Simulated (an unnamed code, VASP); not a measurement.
# Si3N4: VASP beside the unnamed code

Aim: how closely do two programs agree when they are given the same cell, functional and k mesh? The cell is taken from a series of runs on this material, whose earlier steps may have relaxed, scaled, displaced or heated it; both programs get it as it stands.

Method: plane waves, with VASP 6.6.1 beside it; HSE06, in the unnamed code.

### 1. The starting structure

Symmetry: P2_1/m, No. 11, monoclinic system. The conventional cell has a = 7.682 Å, b = 2.906 Å, c = 7.682 Å, α = 90.00°, β = 118.04°, γ = 90.00°. Nearest to Si lie 4 N at 1.74 to 1.77 Å. Si has 4 N at 1.75 to 1.76 Å nearest. Nearest to Si lie 4 N at 1.75 to 1.77 Å. N has 3 Si at 1.76 to 1.77 Å nearest. N has 3 Si at 1.74 to 1.75 Å nearest. Nearest to N lie 3 Si at 1.76 to 1.77 Å. Farther neighbours and most contacts between anions are not listed.

### 2. The unnamed code: single point, HSE06

The unnamed code runs on its PAW soft_1 files.

With cell and atoms fixed, the geometry can't cause a difference; cores, projectors, grids and the points listed under the comparison can.

Contents of input.yaml:

```yaml
crystal:
  lattice:
    - [7.908576, 0.0, 0.0]
    - [-3.954288, 6.5856035805, 0.0]
    - [0.0, 0.0, 2.9063]
  atoms:
    - { symbol: Si, position: [0.7679640285, 0.1775792513, 0.25] }
    - { symbol: Si, position: [0.5891023764, 0.7667113763, 0.75] }
    - { symbol: Si, position: [0.8257299852, 0.6006672652, 0.25] }
    - { symbol: Si, position: [0.2320359715, 0.8224207487, 0.75] }
    - { symbol: Si, position: [0.4108976236, 0.2332886237, 0.25] }
    - { symbol: Si, position: [0.1742700148, 0.3993327348, 0.75] }
    - { symbol: "N", position: [0.02884193, 0.3234381249, 0.25] }
    - { symbol: "N", position: [0.6959817461, 0.0310971732, 0.75] }
    - { symbol: "N", position: [0.6681569343, 0.700674015, 0.25] }
    - { symbol: "N", position: [0.97115807, 0.6765618751, 0.75] }
    - { symbol: "N", position: [0.3040182539, 0.9689028268, 0.25] }
    - { symbol: "N", position: [0.3318430657, 0.299325985, 0.75] }
    - { symbol: "N", position: [0.6681938469, 0.33661066, 0.25] }
    - { symbol: "N", position: [0.3318061531, 0.66338934, 0.75] }
kpoints:
  mp_grid: { grid: [3, 3, 4] }
  band_path:
    path:
      - [0.0, 0.0, 0.0]
      - [0.5, 0.0, 0.0]
      - [0.33333333, 0.33333333, 0.0]
      - [0.0, 0.0, 0.5]
      - [0.5, 0.0, 0.5]
      - [0.33333333, 0.33333333, 0.5]
      - [0.0, 0.0, 0.15]
    npoints: 1
hamiltonian:
  xc: hse06
  pseudopotentials: { kind: paw, paw: { folder: soft_1 } }
scf:
  occupations: { method: fixed }
  n_extra_bands: 8
output:
  eigenvalues: true
```

On the command line:

```sh
dft run input.yaml --threads 3 --pin off --max-ram 92160MiB --backend cuda --events-out ev --progress --plain --runs-dir out --devices 1 --max-vram 13GiB
```

Numbers of over 12 decimals in the logs are rounded to 6 here.

Output:

```text
scf.n_extra_bands = 8 over 32 filled bands (N_el = 64.0): the run solves 40 bands
GPUs: using 1 of 1 available (devices: 1).
Engine: dft, x86_64-unknown-linux-gnu
Pseudopotentials: kind: paw
Pseudopotential: Si, paw, valence charge 4, recommended cutoff 420 eV (normal), soft_1/Si.paw
Pseudopotential: N, paw, valence charge 5, recommended cutoff 420 eV (normal), soft_1/N.paw
Functional definition: HSE06
  parameter a = 0.25
  parameter omega = 0.11/bohr
  exchange = pbe_x - a*pbe_x_sr(omega) + a*exact_x_sr(omega)
  correlation = pbe_c
davidson cushion auto → on  (no smearing: the cushion is to keep the highest requested band from converging to the state above it; pin scf.eigensolver.cushion to override)
device memory: the entry about to start is reckoned to put 2.2 GiB on a device that reports 43.7 GiB free (of which the cap on the GPU budget leaves the run 13.0 GiB)
GPU FFT provider: cuFFT
GPU libraries: cuBLAS 13.8.2, cuFFT 12.4.0, cuSOLVER 12.3.4
Crystal: 14 atoms, lattice volume = 151.368 Å³
Basis set: ecut = 420 eV, 2951 PW (Γ)
Bands: 40, of which v1, the nominal top of the filled ones, is band 32 counted from 1 (31 counted from 0)
Symmetry: 4 space group operations
Space group: P21/m (ITA 11), of the structure as read, at distance tolerance 5.3e-5 Å
k-points: 15 of 36
Non-local potential: Si, projectors of the file, l = 0: 2, l = 1: 2, l = 2: 1
Non-local potential: N, projectors of the file, l = 0: 2, l = 1: 2, l = 2: 1
PAW form: soft (Blöchl's): semilocal exchange-correlation on the pseudo side does not see the compensation charge
PAW frozen core: Si, regenerated for the run's functional, and the local potential with it (the file was generated under x = pbe(κ = 0.804, μ = 0.219515), c = pbe(β = 0.066725))
PAW frozen core: N, regenerated for the run's functional, and the local potential with it (the file was generated under x = pbe(κ = 0.804, μ = 0.219515), c = pbe(β = 0.066725))
PAW one-centre angular grid: Si, 110 points (default); XC on 64 Gauss nodes
PAW one-centre angular grid: N, 110 points (default); XC on 64 Gauss nodes
Initial density: superposition of atomic densities (chi_scale 0.1, normalization cell, long waves kept (reshape's long-wave potential 0.01 eV rms))
Initial wavefunctions: pseudopotential atomic-orbital guess
GPU buffer pool allocated for 58320 grid points (all kernels)
GPU transforms: local potential and band sums: pruned to the plane-wave sphere, on 54×54×20
Functional: x = pbe(κ = 0.804, μ = 0.219515), c = pbe(β = 0.066725), warm-up for x = pbe(κ = 0.804, μ = 0.219515) + 0.25 (exact − pbe) at short range (hse, ω = 0.207870 Å⁻¹), c = pbe(β = 0.066725); HSE06 as pw.x's `hse` composes it (authors' and Libxc's form: `xc: wpbeh`)
SCF iter   1: F=—  HF=-6912.411642 eV  |F-HF|=—  |Δ(HF+E_count)|=         —  Δρ=1.49e-1  dr2=3.59e1  ethr=1.00e-1  ⟨swp⟩=4.6  Hψ=2306  notcnv=0
preconditioner: auto → none  [insulator: Δε(μ)=5.586 eV  Ē_g=14.261 eV  n_scr=32 (ndim 8)  ℏωp=24.1 eV  f_vac=0.012]
SCF iter   2: F=—  HF=-6902.581561 eV  |F-HF|=—  |Δ(HF+E_count)|=    9.83e0  Δρ=6.99e-2  dr2=3.91e0  ethr=5.61e-2  ⟨swp⟩=3.3  Hψ=1795  notcnv=0
SCF iter   3: F=—  HF=-6901.610679 eV  |F-HF|=—  |Δ(HF+E_count)|=   9.71e-1  Δρ=2.57e-2  dr2=4.21e-1  ethr=6.12e-3  ⟨swp⟩=3.1  Hψ=1689  notcnv=0  defer=1
iter 4 solved again at ethr=4.87e-5 eV; its pass at ethr=6.57e-4 eV (dr2=3.12e-2 eV) is discarded
SCF iter   4: F=—  HF=-6901.632958 eV  |F-HF|=—  |Δ(HF+E_count)|=   2.23e-2  Δρ=4.49e-3  dr2=3.72e-2  ethr=4.87e-5  ⟨swp⟩=4.3  Hψ=2945  notcnv=0  defer=5
eigensolver tolerance schedule calibrated: the retry pair's looser diagonalisation under-reported the residual by θ = 0.16 (0.14/decade); ethr = c·dr2/N_el runs at the constant in force after the calibration composes with the one it found (an armed cap, an earlier calibration), c = 4.9e-2
SCF iter   5: F=—  HF=-6901.623180 eV  |F-HF|=—  |Δ(HF+E_count)|=   9.78e-3  Δρ=2.70e-3  dr2=7.22e-3  ethr=2.86e-5  ⟨swp⟩=4.6  Hψ=1776  notcnv=0
SCF iter   6: F=-6901.620713 eV  HF=-6901.620849 eV  |F-HF|=1.36e-4  |Δ(HF+E_count)|=   2.33e-3  Δρ=5.08e-4  dr2=2.96e-4  ethr=5.56e-6  ⟨swp⟩=3.8  Hψ=1889  notcnv=0
SCF 1 stopped early in 6 iterations: F = -6901.620713 eV  dr2 = 2.96e-4
  greatest PAW one-centre occupation: 0.789 electrons in one spin orbital (limit 2), on the N atom at site 10 (counted from 0), in its partial waves of l = 0
device memory: the entry about to start is reckoned to put 2.8 GiB on a device that reports 43.7 GiB free (of which the cap on the GPU budget leaves the run 13.0 GiB)
GPU FFT provider: cuFFT
GPU libraries: cuBLAS 13.8.2, cuFFT 12.4.0, cuSOLVER 12.3.4
Initial density: handed on by an earlier stage of this run
Initial wavefunctions: those handed on with the density
GPU buffer pool allocated for 58320 grid points (all kernels)
GPU transforms: local potential and band sums: pruned to the plane-wave sphere, on 54×54×20
Functional: x = pbe(κ = 0.804, μ = 0.219515) + 0.25 (exact − pbe) at short range (hse, ω = 0.207870 Å⁻¹), c = pbe(β = 0.066725); HSE06 as pw.x's `hse` composes it (authors' and Libxc's form: `xc: wpbeh`)
Exchange kernel: α = 0.2500, screened, ω = 0.2079 Å⁻¹, Wigner–Seitz truncation, v(0) = 1019.1530 eV·Å³, q-mesh 3×3×4, nearest image of the exchange supercell L = 11.63 Å, pair-density grid 40×40×18, without the augmentation charges, whose exchange is taken in its separable form by FFT convolution over the k-point mesh (sized by the pseudopotential files, 48×45×20 at the most), smooth part of the exact exchange by density-matrix convolution in up to 2.53 GiB of GPU memory as planned if the GPU has room (build and FFT work areas not counted)
Frozen-core exchange: fock
SCF iter   1: F=—  HF=-6904.740069 eV  |F-HF|=—  |Δ(HF+E_count)|=         —  Δρ=6.69e-3  dr2=4.37e-2  ethr=4.62e-6  ⟨swp⟩=8.0  Hψ=3394  notcnv=0
preconditioner: auto → none  [insulator: Δε(μ)=5.858 eV  Ē_g=15.113 eV  n_scr=32 (ndim 8)  ℏωp=24.1 eV  f_vac=0.038]
SCF iter   2: F=—  HF=-6904.722821 eV  |F-HF|=—  |Δ(HF+E_count)|=   1.72e-2  Δρ=1.72e-3  dr2=4.80e-3  ethr=4.62e-6  ⟨swp⟩=4.1  Hψ=2116  notcnv=0
SCF iter   3: F=—  HF=-6904.744677 eV  |F-HF|=—  |Δ(HF+E_count)|=   2.19e-2  Δρ=8.52e-4  dr2=6.64e-4  ethr=2.20e-6  ⟨swp⟩=4.5  Hψ=2197  notcnv=0
SCF iter   4: F=—  HF=-6904.744476 eV  |F-HF|=—  |Δ(HF+E_count)|=   2.01e-4  Δρ=1.71e-4  dr2=1.06e-4  ethr=4.77e-7  ⟨swp⟩=4.0  Hψ=1860  notcnv=0
SCF iter   5: F=—  HF=-6904.744846 eV  |F-HF|=—  |Δ(HF+E_count)|=   3.70e-4  Δρ=1.45e-4  dr2=2.89e-5  ethr=5.37e-8  ⟨swp⟩=5.4  Hψ=2356  notcnv=0
SCF iter   6: F=-6904.744836 eV  HF=-6904.744838 eV  |F-HF|=1.11e-6  |Δ(HF+E_count)|=   8.80e-6  Δρ=4.31e-5  dr2=3.19e-6  ethr=2.12e-8  ⟨swp⟩=3.1  Hψ=1791  notcnv=0
SCF 2 stopped early in 6 iterations: F = -6904.744836 eV  dr2 = 3.19e-6
  greatest PAW one-centre occupation: 0.791 electrons in one spin orbital (limit 2), on the N atom at site 10 (counted from 0), in its partial waves of l = 0
hybrid outer 1: dexx = +2.647e-2 eV, tail = 3.51e-5 eV
GPU FFT provider: cuFFT
GPU libraries: cuBLAS 13.8.2, cuFFT 12.4.0, cuSOLVER 12.3.4
GPU buffer pool allocated for 58320 grid points (all kernels)
GPU transforms: local potential and band sums: pruned to the plane-wave sphere, on 54×54×20
Exchange kernel: α = 0.2500, screened, ω = 0.2079 Å⁻¹, Wigner–Seitz truncation, v(0) = 1019.1530 eV·Å³, q-mesh 3×3×4, nearest image of the exchange supercell L = 11.63 Å, pair-density grid 40×40×18, without the augmentation charges, whose exchange is taken in its separable form by FFT convolution over the k-point mesh (sized by the pseudopotential files, 48×45×20 at the most), smooth part of the exact exchange by density-matrix convolution in up to 2.53 GiB of GPU memory as planned if the GPU has room (build and FFT work areas not counted)
Frozen-core exchange: fock
SCF iter   1: F=—  HF=-6904.744611 eV  |F-HF|=—  |Δ(HF+E_count)|=         —  Δρ=4.11e-5  dr2=2.38e-6  ethr=2.74e-7  ⟨swp⟩=4.1  Hψ=1499  notcnv=0
preconditioner: auto → none  [insulator: Δε(μ)=5.864 eV  Ē_g=15.121 eV  n_scr=32 (ndim 8)  ℏωp=24.1 eV  f_vac=0.039]
iter 2 solved again at ethr=1.58e-10 eV; its pass at ethr=3.37e-9 eV (dr2=1.01e-7 eV) is discarded
SCF iter   2: F=—  HF=-6904.744611 eV  |F-HF|=—  |Δ(HF+E_count)|=   2.17e-7  Δρ=1.18e-5  dr2=1.40e-7  ethr=1.58e-10  ⟨swp⟩=2.4  Hψ=3461  notcnv=0
SCF iter   3: F=-6904.744611 eV  HF=-6904.744611 eV  |F-HF|=3.61e-9  |Δ(HF+E_count)|=   2.35e-8  Δρ=4.05e-6  dr2=4.62e-8  ethr=1.58e-10  ⟨swp⟩=3.3  Hψ=1686  notcnv=0
SCF 3 converged in 3 iterations: F = -6904.744611 eV  dr2 = 4.62e-8
hybrid outer 2: dexx = +3.350e-7 eV, tail = 1.00e-7 eV, Δε = 1.62e-3 eV (about 1.01e-4 eV left of the loop's levels)
device memory: the entry about to start is reckoned to put 0.8 GiB on a device that reports 38.6 GiB free (of which the cap on the GPU budget leaves the run 13.0 GiB)
NSCF: frozen V_eff on 7 k-points
hybrid SCF converged: 2 outer / 9 inner (+6 warm-up), last move |dexx| = 3.35e-7 eV, tail = 1.00e-7 eV
Stability not checked: this state was not tested for a lower state beside it, because the functional holds exact exchange (a hybrid, or Hartree-Fock), whose exchange loop this test does not read (fock_operator; see scf.lower_state_search)
Free energy (F): -6904.744611 eV
Frozen-core exchange: fock
Harris-Foulkes:  -6904.744611 eV  (|F-HF|=3.61e-9)
Internal energy: -6904.744611 eV  (E = F + TS)
E sigma→0 (E₀):  -6904.744611 eV
Fermi energy:    6.826531 eV
--- Per-component energies (eV) ---
  E_band       = -53.306353
  E_kinetic    = 1324.352246
  E_local      = -2058.698732  (includes V_loc(G=0)·N_el)
  E_nonlocal   = 393.240546
  E_hartree    = 730.847249
  E_xc         = -666.721787
  E_vxc        = -725.309659  (∫ρ·V_xc dr)
  E_exx        = -148.254646  (= α·E_x^exact, valence–valence)
  E_paw        = -4108.848440  (= ΣΔE_a)
  E_vpaw       = -152.084400  (= ΣTr[D̂ρ^β])
  E_aug_tail   = 0.007196  (compensation charges beyond the density's cutoff)
  E_ewald      = -2370.136372
  E_core_change = -0.531871  (= ΣΔE_core)
  E_smearing   = -0.000000  (= −TS)
  E_closure    = -0.000000  (closes the sum)
  Σ components = -6904.744611   (vs F -6904.744611, Δ=0.00e0)
--- Band table (eV; the first three rows and the last of 15) ---
  k-point 0: bands = [... 28 lower, 5.7005, 6.4566, 6.5528, 6.8018, 12.7133, 12.8211, 13.2794, 13.2905, ... 4 higher]
  k-point 1: bands = [... 28 lower, 5.2553, 5.5062, 5.6420, 6.8265, 13.7379, 13.7926, 14.5655, 14.8768, ... 4 higher]
  k-point 2: bands = [... 28 lower, 5.2403, 5.2403, 5.5527, 5.5527, 12.6905, 12.6905, 12.8298, 12.8298, ... 4 higher]
  k-point 14: bands = [... 28 lower, 5.2900, 5.2900, 5.7551, 5.7551, 12.7856, 12.7856, 13.3715, 13.3715, ... 4 higher]
```

Run time: 27 s. Hardware: 1 × NVIDIA H100 80GB HBM3 (shared by up to 6 runs) with 3 threads of AMD EPYC 7R13 (Zen 3), shared host; peak memory 1.5 GiB.

[end of part 1 of 2]

[Lines on the potential files, build, host, timing and source positions are cut from VASP's logs without a mark.]

[Logs are printed without paths, hosts, clocks, repeated set-up lines and the standing remarks that a program may print on its own settings, such as how far it seeks lower states.]

[Hosts, paths, dates, database ids (printed as entryN), source tags and the programs' standing remarks are cut or masked in the printed files.]

[VASP runs that did not converge can be left out without a line of their own.]
